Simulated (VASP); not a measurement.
# PbF2: energy above the fitted minimum against volume, fitted and tested on a withheld row

The database entry behind the starting cell differs from later determinations by our own check (about 0.2 % short), so it need not match the best structure at ambient conditions.

System: PbF2, 4 Pb and 8 F in the cell, space group Pnma. From the study “A VASP study of PbF2 (PBEsol): structure first, properties next”.

Method: Birch-Murnaghan fit, PBEsol; plane waves and PAW (VASP 6.6.1). Spin-orbit coupling is left out, and with elements this heavy it would split and shift bands near the edges, and it can change the kind of a small gap. No search among competing phases was made, and a listed structure need not be the one stable at ambient conditions. All values are for a static lattice at zero temperature.

Results; the value marked ? is withheld:

```csv
volume (Å³/atom),energy above the fitted minimum (eV/atom)
14.778,0.01879
15.092,0.00856
15.407,0.00247
15.721,?
16.035,0.00097
16.35,0.00481
16.664,0.01124
```

Q: What energy above the fitted minimum should the row at volume = 15.721 Å³/atom hold? Fit a suitable law to the other rows.

**Law.** Energy against volume follows the Birch–Murnaghan form, which is a polynomial in the Eulerian strain: third order, a cubic in t = (V/15.721)^(−2/3) − 1. In symbols, E = c0 + c1 t + c2 t² + c3 t³, with energy above the fitted minimum in eV/atom.

**Fit.** Least squares on 6 rows gives c0 = 7.8217e-5, c1 = 0.0513077, c2 = 9.18137 and c3 = 3.71172.

```csv
volume (Å³/atom),t,computed,fit,computed − fit
14.778,0.042101,0.01879,0.018789,0.000001
15.092,0.027596,0.00856,0.008564,-0.000004
15.407,0.013541,0.00247,0.002466,0.000004
16.035,-0.013098,0.00097,0.000973,-0.000003
16.35,-0.025815,0.00481,0.004808,0.000002
16.664,-0.038091,0.01124,0.011240,0.000000
```

The slope vanishes at t = -0.002799, so the minimum lies at V = 15.721 × (1 + t)^(−3/2) = 15.79 Å³/atom. There B = V d²E/dV² = (4/9)(1 + t)² (d²E/dt²) / V = 82.1 GPa.

**Prediction.** At volume = 15.721 Å³/atom, t = 0, so the law predicts 0.000078 eV/atom. The computed value is 0.00006 eV/atom, 0.000018 below the prediction. The row lies between fitted rows, so this is an interpolation. The miss is 6.6 times the rms residual of the fit, 0.000003.

Measured cost of this study's runs, whether or not they are used above (VASP, PBEsol, PbF2, 12 atoms, cutoff 520 eV), all on 8 MPI ranks of Intel Xeon 6975P-C (Granite Rapids), shared host:

| run | k-mesh | runs | wall time |
| --- | --- | --- | --- |
| cell relaxation | 4×7×4 | 2 | 52 s to 15 min each |
| SCF | 4×7×4 | 8 | 47 to 69 s each |
| SCF and bands | 4×7×4 | 1 | 3.5 min |
| SCF and DOS | 6×10×5 | 1 | 1.9 min |

[Lines on the potential files, build, host, timing and source positions are cut from VASP's logs without a mark.]

[Logs are printed without paths, hosts, clocks, repeated set-up lines and the standing remarks that a program may print on its own settings, such as how far it seeks lower states.]

[Hosts, paths, dates, database ids (printed as entryN), source tags and the programs' standing remarks are cut or masked in the printed files.]

[A measured line is paired with the nearest computed mode of its activity, which favours agreement.]

[In band tables of VASP the shares of atoms and orbitals are scaled to a sum of 1 inside the atoms' spheres.]
